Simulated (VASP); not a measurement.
# Ca3P2 (Pm-3m) in VASP: notebook

Runs on Ca3P2. Level: PBEsol. Tasks: single point.

Everything below comes from runs of VASP 6.6.1. Logs are shortened: lines on timing, memory, paths and dates and some standing lists are left out, and cuts for length are marked.

## Step 1: The cell of the first run

It takes space group Pm-3m (No. 221, cubic). Conventional cell: a = 5.088 Å, b = 5.088 Å, c = 5.088 Å, α = 90.00°, β = 90.00°, γ = 90.00°. Ca (site symmetry 4/mmm) has 2 P at 2.54 Å within 3.4 Å. P (site symmetry m-3m) has 12 Ca at 3.60 Å and 8 P at 4.41 Å within 4.7 Å. Within 3.4 Å of P (site symmetry m-3m) lie 6 Ca at 2.54 Å.

## Step 2: Single point, PBEsol

INCAR

```
PREC = Accurate
ENCUT = 500
EDIFF = 1E-6
ISMEAR = 0
SIGMA = 0.01
LREAL = False
LASPH = True
NELM = 120
ALGO = Normal
ISIF = 2
LWAVE = False
LCHARG = False
GGA = PS
NBANDS = 28
GGA_COMPAT = False
```

KPOINTS

```
regular mesh
0
Gamma
  3 3 3
```

POSCAR

```
Ca3P2
1.0
    5.0884878882      0.0000000000      0.0000000000
    0.0000000000      5.0884878882      0.0000000000
    0.0000000000      0.0000000000      5.0884878882
Ca P
3 2
Direct
    0.0000000000      0.5000000000      0.5000000000
    0.5000000000      0.0000000000      0.5000000000
    0.5000000000      0.5000000000      0.0000000000
    0.0000000000      0.0000000000      0.0000000000
    0.5000000000      0.5000000000      0.5000000000
```

Potentials or basis: VASP PAW PBE potentials, release 64 (Ca_sv, P).

Command:

```console
cat potpaw_PBE.64/Ca_sv/POTCAR potpaw_PBE.64/P/POTCAR > POTCAR
mpirun -np 1 vasp_std > vasp.out
```

OUTCAR:

```text
PREC = Accurate
   ENCUT = 500
   EDIFF = 1E-6
   ISMEAR = 0
   LREAL = False
   LASPH = True
   NELM = 120
   ISIF = 2
   GGA = PS

 ion  position               nearest neighbor table
   1  0.000  0.500  0.500-   5 2.54   5 2.54
   2  0.500  0.000  0.500-   5 2.54   5 2.54
   3  0.500  0.500  0.000-   5 2.54   5 2.54
   4  0.000  0.000  0.000-
   5  0.500  0.500  0.500-   1 2.54   2 2.54   3 2.54   3 2.54   2 2.54   1 2.54

  LATTYP: Found a simple cubic cell.
 ALAT       =     5.0884878882

  Lattice vectors:

 A1 = (   5.0884878882,   0.0000000000,   0.0000000000)
 A2 = (   0.0000000000,   5.0884878882,   0.0000000000)
 A3 = (   0.0000000000,   0.0000000000,   5.0884878882)

Analysis of symmetry for initial positions (statically):
=====================================================================
 Subroutine PRICEL returns:
 Original cell was already a primitive cell.

 Routine SETGRP: Setting up the symmetry group for a
 simple cubic supercell.

 Subroutine GETGRP returns: Found 48 space group operations
 (whereof 48 operations were pure point group operations)
 out of a pool of 48 trial point group operations.

The static configuration has the point symmetry O_h .

Analysis of symmetry for dynamics (positions and initial velocities):
=====================================================================
 Subroutine PRICEL returns:
 Original cell was already a primitive cell.

 Routine SETGRP: Setting up the symmetry group for a
 simple cubic supercell.

 Subroutine GETGRP returns: Found 48 space group operations
 (whereof 48 operations were pure point group operations)
 out of a pool of 48 trial point group operations.

The dynamic configuration has the point symmetry O_h .

 Subroutine INISYM returns: Found 48 space group operations
 (whereof 48 operations are pure point group operations),
 and found     1 'primitive' translations

----------------------------------------------------------------------------------------

                                     Primitive cell

  volume of cell :     131.7547

[... 62 lines left out ...]
   NGXF,Y,Z  is equivalent  to a cutoff of  26.14, 26.14, 26.14 a.u.
 SYSTEM =  unknown system
   PREC   = accura    normal or accurate (medium, high low for compatibility)
   ISTART =      0    job   : 0-new  1-cont  2-samecut
   ICHARG =      2    charge: 1-file 2-atom 10-const
   ISPIN  =      1    spin polarized calculation?
   LNONCOLLINEAR =      F non collinear calculations
   LSORBIT =      F    spin-orbit coupling
   LASPH  =      T    aspherical Exc in radial PAW
   ENCUT  =  500.0 eV  36.75 Ry    6.06 a.u.   9.28  9.28  9.28*2*pi/ulx,y,z
   NELM   =    120;   NELMIN=  2; NELMDL= -5     # of ELM steps
   EDIFF  = 0.1E-05   stopping-criterion for ELM
   LREAL  =      F    real-space projection
[... 7 lines left out ...]
   TEBEG  =    0.0;   TEEND  =   0.0 temperature during run
   PSTRESS=    0.0 pullay stress
   NELECT =      40.0000    total number of electrons
   NUPDOWN=      -1.0000    fix difference up-down
   EMIN   =  10.00;   EMAX   =-10.00  energy-range for DOS
   EFERMI =   0.00;   METHOD = LEGACY
   ISMEAR =     0;   SIGMA  =   0.01  broadening in eV -4-tet -1-fermi 0-gaus
   EFERMI_NEDOS =   21; number of points for ismear=-14 and -15
   IALGO  =     38    algorithm
   IMIX   =      4    mixing-type and parameters
     AMIX     =   0.40;   BMIX     =  1.00
     AMIX_MAG =   1.60;   BMIX_MAG =  1.00
  volume/ion in A,a.u.               =      26.35       177.82
  Fermi-wavevector in a.u.,A,eV,Ry     =   1.100287  2.079241 16.471649  1.210632
  Thomas-Fermi vector in A             =   2.236696
   LORBIT       =      0    0 simple, 1 ext, 2 COOP (PROOUT), +10 PAW based schemes
   GGA     = PS    functional components
   LHFCALC =     F    Hartree Fock is set to
   AEXX    =    0.0000 exact exchange contribution
   IVDW    =     0    specifies the selected vdW correction
   LEPSILON=     F    determine dielectric tensor
   LRPA    =     F    only Hartree local field effects (RPA)
 non-spin polarized calculation
 Gauss-broadening in eV      SIGMA  =   0.01
  energy-cutoff  :      500.00
  volume of cell :      131.75
 maximum number of plane-waves:      3407
 NGX is ok and might be reduce to    40
   NGX = 19   NGY = 19   NGZ = 19

 number of electron      39.9999995 magnetization

 Free energy of the ion-electron system (eV)
  ---------------------------------------------------
  ext. energy  EPLUGINS =         0.00000000
  ---------------------------------------------------
  free energy    TOTEN  =       -21.33920268 eV

  energy without entropy =      -21.33920268  energy(sigma->0) =      -21.33920268

 E-fermi :   3.4832     XC(G=0):  -9.0083

 val. band max:        3.3619733104   @ k =   0.0000   0.0000   0.0000
 cond. band min:       3.9351910720   @ k =   0.0000   0.0000   0.0000
 fundamental gap:      0.5732177617
 Fermi energy:         3.4831846913

 k-point     1 :       0.0000    0.0000    0.0000
  band No.  band energies     occupation
      1     -37.2280      2.00000
      2     -37.1783      2.00000
      3     -37.1783      2.00000
      4     -18.5119      2.00000
      5     -18.5119      2.00000
      6     -18.5119      2.00000
[... 113 lines left out ...]
     27       6.9343      0.00000
     28       7.1599      0.00000

------------------------ aborting loop because EDIFF is reached ----------------------------------------

  FORCE on cell =-STRESS in cart. coord.  units (eV):
  Direction    XX          YY          ZZ          XY          YZ          ZX
  --------------------------------------------------------------------------------------
  -------------------------------------------------------------------------------------
  Total        3.8988838      3.8988838      3.8988838      0.0000000      0.0000000     -0.0000000
  in kB       47.4116032     47.4116032     47.4116032      0.0000000      0.0000000     -0.0000000
  external PRESSURE =      47.4116032 kB  Pullay stress =       0.0000000 kB

 VOLUME and BASIS-vectors are now :
 -----------------------------------------------------------------------------
  energy-cutoff  :      500.00
  volume of cell :      131.75
      direct lattice vectors                 reciprocal lattice vectors
     5.088487888  0.000000000  0.000000000     0.196522036  0.000000000  0.000000000
     0.000000000  5.088487888  0.000000000     0.000000000  0.196522036  0.000000000
     0.000000000  0.000000000  5.088487888     0.000000000  0.000000000  0.196522036

 POSITION                                       TOTAL-FORCE (eV/Angst)
 -----------------------------------------------------------------------------------
      0.00000      2.54424      2.54424         0.000000      0.000000      0.000000
      2.54424      0.00000      2.54424         0.000000      0.000000      0.000000
      2.54424      2.54424      0.00000         0.000000      0.000000      0.000000
      0.00000      0.00000      0.00000         0.000000      0.000000      0.000000
      2.54424      2.54424      2.54424         0.000000      0.000000      0.000000
 -----------------------------------------------------------------------------------
    total drift:                               -0.000000     -0.000000     -0.000000

  FREE ENERGIE OF THE ION-ELECTRON SYSTEM (eV)
  ---------------------------------------------------
  free  energy   TOTEN  =       -21.3392026810 eV

  energy  without entropy=      -21.3392026810  energy(sigma->0) =      -21.33920268
```

OSZICAR:

```text
N       E                     dE             d eps       ncg     rms          rms(c)
DAV:   1     0.337658853891E+03    0.33766E+03   -0.19014E+04   224   0.129E+03
DAV:   2     0.718060034641E+00   -0.33694E+03   -0.33174E+03   240   0.370E+02
DAV:   3    -0.212869102748E+02   -0.22005E+02   -0.21809E+02   368   0.746E+01
DAV:   4    -0.230496428541E+02   -0.17627E+01   -0.17565E+01   368   0.179E+01
DAV:   5    -0.231224660517E+02   -0.72823E-01   -0.72798E-01   320   0.313E+00    0.790E+00
DAV:   6    -0.215659205154E+02    0.15565E+01   -0.32881E+00   252   0.595E+00    0.480E+00
DAV:   7    -0.213367901963E+02    0.22913E+00   -0.15288E+00   272   0.453E+00    0.204E+00
DAV:   8    -0.213468340678E+02   -0.10044E-01   -0.44825E-01   264   0.250E+00    0.495E-01
DAV:   9    -0.213378005787E+02    0.90335E-02   -0.75651E-02   260   0.929E-01    0.266E-01
DAV:  10    -0.213392348657E+02   -0.14343E-02   -0.14839E-02   376   0.368E-01    0.250E-01
DAV:  11    -0.213393735647E+02   -0.13870E-03   -0.43567E-04   312   0.116E-01    0.152E-01
DAV:  12    -0.213391981262E+02    0.17544E-03   -0.10136E-03   248   0.141E-01    0.315E-02
DAV:  13    -0.213392040615E+02   -0.59353E-05   -0.76802E-05   312   0.382E-02    0.112E-02
DAV:  14    -0.213392030196E+02    0.10419E-05   -0.65828E-06   284   0.100E-02    0.615E-03
DAV:  15    -0.213392026810E+02    0.33862E-06   -0.16677E-06   216   0.540E-03
   1 F= -.21339203E+02 E0= -.21339203E+02  d E =-.976724E-67
```

stdout:

```text
POSCAR found type information on POSCAR CaP
 POSCAR found :  2 types and       5 ions
 scaLAPACK will be used
 -----------------------------------------------------------------------------
|                                                                             |
|                                                                             |
|     You enforced a specific xc type in the INCAR file but a different       |
|     I HOPE YOU KNOW WHAT YOU ARE DOING!                                     |
|                                                                             |
 -----------------------------------------------------------------------------

 LDA part: xc-table for (Slater+PW92), standard interpolation
 POSCAR, INCAR and KPOINTS ok, starting setup
 FFT: planning ... GRIDC
 FFT: planning ... GRID_SOFT
 FFT: planning ... GRID
 WAVECAR not read
 entering main loop
```

Run time: 48 s. Hardware: 1 thread of Intel Xeon 8259CL, shared host; peak memory 0.23 GiB.

What came out:

```
Free energy            : -21.3392 eV
Pressure               : 4.7 GPa
Band gap on the k mesh : 0.57 eV, direct
```

Caveat: the PAW data sets were made with another functional, which shifts forces and pressure a little. Expect the measured gap to be larger: semilocal functionals such as PBEsol lack the derivative discontinuity.

## Step 3: Single point, PBEsol

This run uses another cell than the first one, of 27.55 Å³/atom, 1.045 times its volume.

INCAR

```
PREC = Accurate ; ENCUT = 500
EDIFF = 1E-6 ; ISMEAR = 0
SIGMA = 0.01 ; LREAL = F
LASPH = T ; NELM = 120
ALGO = Normal ; ISIF = 2
LWAVE = F ; LCHARG = F
GGA = PS ; NBANDS = 28
GGA_COMPAT = F
```

KPOINTS is that of step 2.

POSCAR, as its differences from that of step 2:

```diff
@@ -2,5 +2,5 @@
 1.0
-    5.0884878882      0.0000000000      0.0000000000
-    0.0000000000      5.0884878882      0.0000000000
-    0.0000000000      0.0000000000      5.0884878882
+    5.1644466672      0.0000000000      0.0000000000
+    0.0000000000      5.1644466672      0.0000000000
+    0.0000000000      0.0000000000      5.1644466672
 Ca P
```

Potentials or basis: VASP PAW PBE potentials, release 64 (Ca_sv, P).

Command:

```console
cat potpaw_PBE.64/Ca_sv/POTCAR potpaw_PBE.64/P/POTCAR > POTCAR
mpirun -np 1 vasp_std > vasp.out
```

OUTCAR:

```text
PREC = Accurate
   ENCUT = 500
   EDIFF = 1E-6
   ISMEAR = 0
   LREAL = F
   LASPH = T
   NELM = 120
   ISIF = 2
   GGA = PS

 ion  position               nearest neighbor table
   1  0.000  0.500  0.500-   5 2.58   5 2.58
   2  0.500  0.000  0.500-   5 2.58   5 2.58
   3  0.500  0.500  0.000-   5 2.58   5 2.58
   4  0.000  0.000  0.000-
   5  0.500  0.500  0.500-   1 2.58   2 2.58   3 2.58   3 2.58   2 2.58   1 2.58

  LATTYP: Found a simple cubic cell.
 ALAT       =     5.1644466672

  Lattice vectors:

 A1 = (   5.1644466672,   0.0000000000,   0.0000000000)
 A2 = (   0.0000000000,   5.1644466672,   0.0000000000)
 A3 = (   0.0000000000,   0.0000000000,   5.1644466672)

Analysis of symmetry for initial positions (statically):
=====================================================================
 Subroutine PRICEL returns:
 Original cell was already a primitive cell.

 Routine SETGRP: Setting up the symmetry group for a
 simple cubic supercell.

 Subroutine GETGRP returns: Found 48 space group operations
[... 150 lines left out ...]

 E-fermi :   3.1426     XC(G=0):  -8.8376

 val. band max:        3.0791980220   @ k =   0.0000   0.0000   0.0000
 cond. band min:       3.5466807416   @ k =   0.0000   0.0000   0.0000
 fundamental gap:      0.4674827197
 Fermi energy:         3.1425888304

 k-point     1 :       0.0000    0.0000    0.0000
  band No.  band energies     occupation
      1     -37.6195      2.00000
      2     -37.5789      2.00000
      3     -37.5789      2.00000
      4     -18.8649      2.00000
      5     -18.8649      2.00000
      6     -18.8649      2.00000
[... 113 lines left out ...]
     27       6.5872      0.00000
     28       6.7860      0.00000

------------------------ aborting loop because EDIFF is reached ----------------------------------------

  FORCE on cell =-STRESS in cart. coord.  units (eV):
  Direction    XX          YY          ZZ          XY          YZ          ZX
  --------------------------------------------------------------------------------------
  -------------------------------------------------------------------------------------
  Total        1.9653779      1.9653779      1.9653779     -0.0000000     -0.0000000      0.0000000
  in kB       22.8604760     22.8604760     22.8604760     -0.0000000     -0.0000000      0.0000000
  external PRESSURE =      22.8604760 kB  Pullay stress =       0.0000000 kB

 VOLUME and BASIS-vectors are now :
 -----------------------------------------------------------------------------
  energy-cutoff  :      500.00
  volume of cell :      137.74
      direct lattice vectors                 reciprocal lattice vectors
     5.164446667  0.000000000  0.000000000     0.193631586  0.000000000  0.000000000
     0.000000000  5.164446667  0.000000000     0.000000000  0.193631586  0.000000000
     0.000000000  0.000000000  5.164446667     0.000000000  0.000000000  0.193631586

 POSITION                                       TOTAL-FORCE (eV/Angst)
 -----------------------------------------------------------------------------------
      0.00000      2.58222      2.58222         0.000000      0.000000      0.000000
      2.58222      0.00000      2.58222         0.000000      0.000000      0.000000
      2.58222      2.58222      0.00000         0.000000      0.000000      0.000000
      0.00000      0.00000      0.00000         0.000000      0.000000      0.000000
      2.58222      2.58222      2.58222         0.000000      0.000000      0.000000
 -----------------------------------------------------------------------------------
    total drift:                               -0.000000     -0.000000     -0.000000

  FREE ENERGIE OF THE ION-ELECTRON SYSTEM (eV)
  ---------------------------------------------------
  free  energy   TOTEN  =       -21.4705575801 eV

  energy  without entropy=      -21.4705575801  energy(sigma->0) =      -21.47055758
```

stdout:

```text
POSCAR found type information on POSCAR CaP
 POSCAR found :  2 types and       5 ions
 scaLAPACK will be used
 -----------------------------------------------------------------------------
|                                                                             |
|                                                                             |
|     You enforced a specific xc type in the INCAR file but a different       |
|     I HOPE YOU KNOW WHAT YOU ARE DOING!                                     |
|                                                                             |
 -----------------------------------------------------------------------------

 LDA part: xc-table for (Slater+PW92), standard interpolation
 POSCAR, INCAR and KPOINTS ok, starting setup
 FFT: planning ... GRIDC
 FFT: planning ... GRID_SOFT
 FFT: planning ... GRID
 WAVECAR not read
 entering main loop
```

It took 50 s on 1 thread of Intel Xeon 8259CL, shared host; peak memory 0.24 GiB.

Results:

```yaml
Free_energy: -21.4706 eV
Pressure: 2.3 GPa
Band_gap_on_the_k_mesh: 0.47 eV, direct
```

Levels at points of the mesh, in eV from the valence-band top:
| k point | band 16 | band 17 | band 18 | band 19 | band 20 | band 21 | band 22 | band 23 | band 24 | band 25 |
| --- | --- | --- | --- | --- | --- | --- | --- | --- | --- | --- |
| (0.00, 0.00, 0.00) | -1.66 | -1.66 | 0.00 | 0.00 | 0.00 | 0.47 | 0.86 | 0.86 | 0.94 | 0.94 |

Caveat: the PAW data sets were made with another functional, which shifts forces and pressure a little.
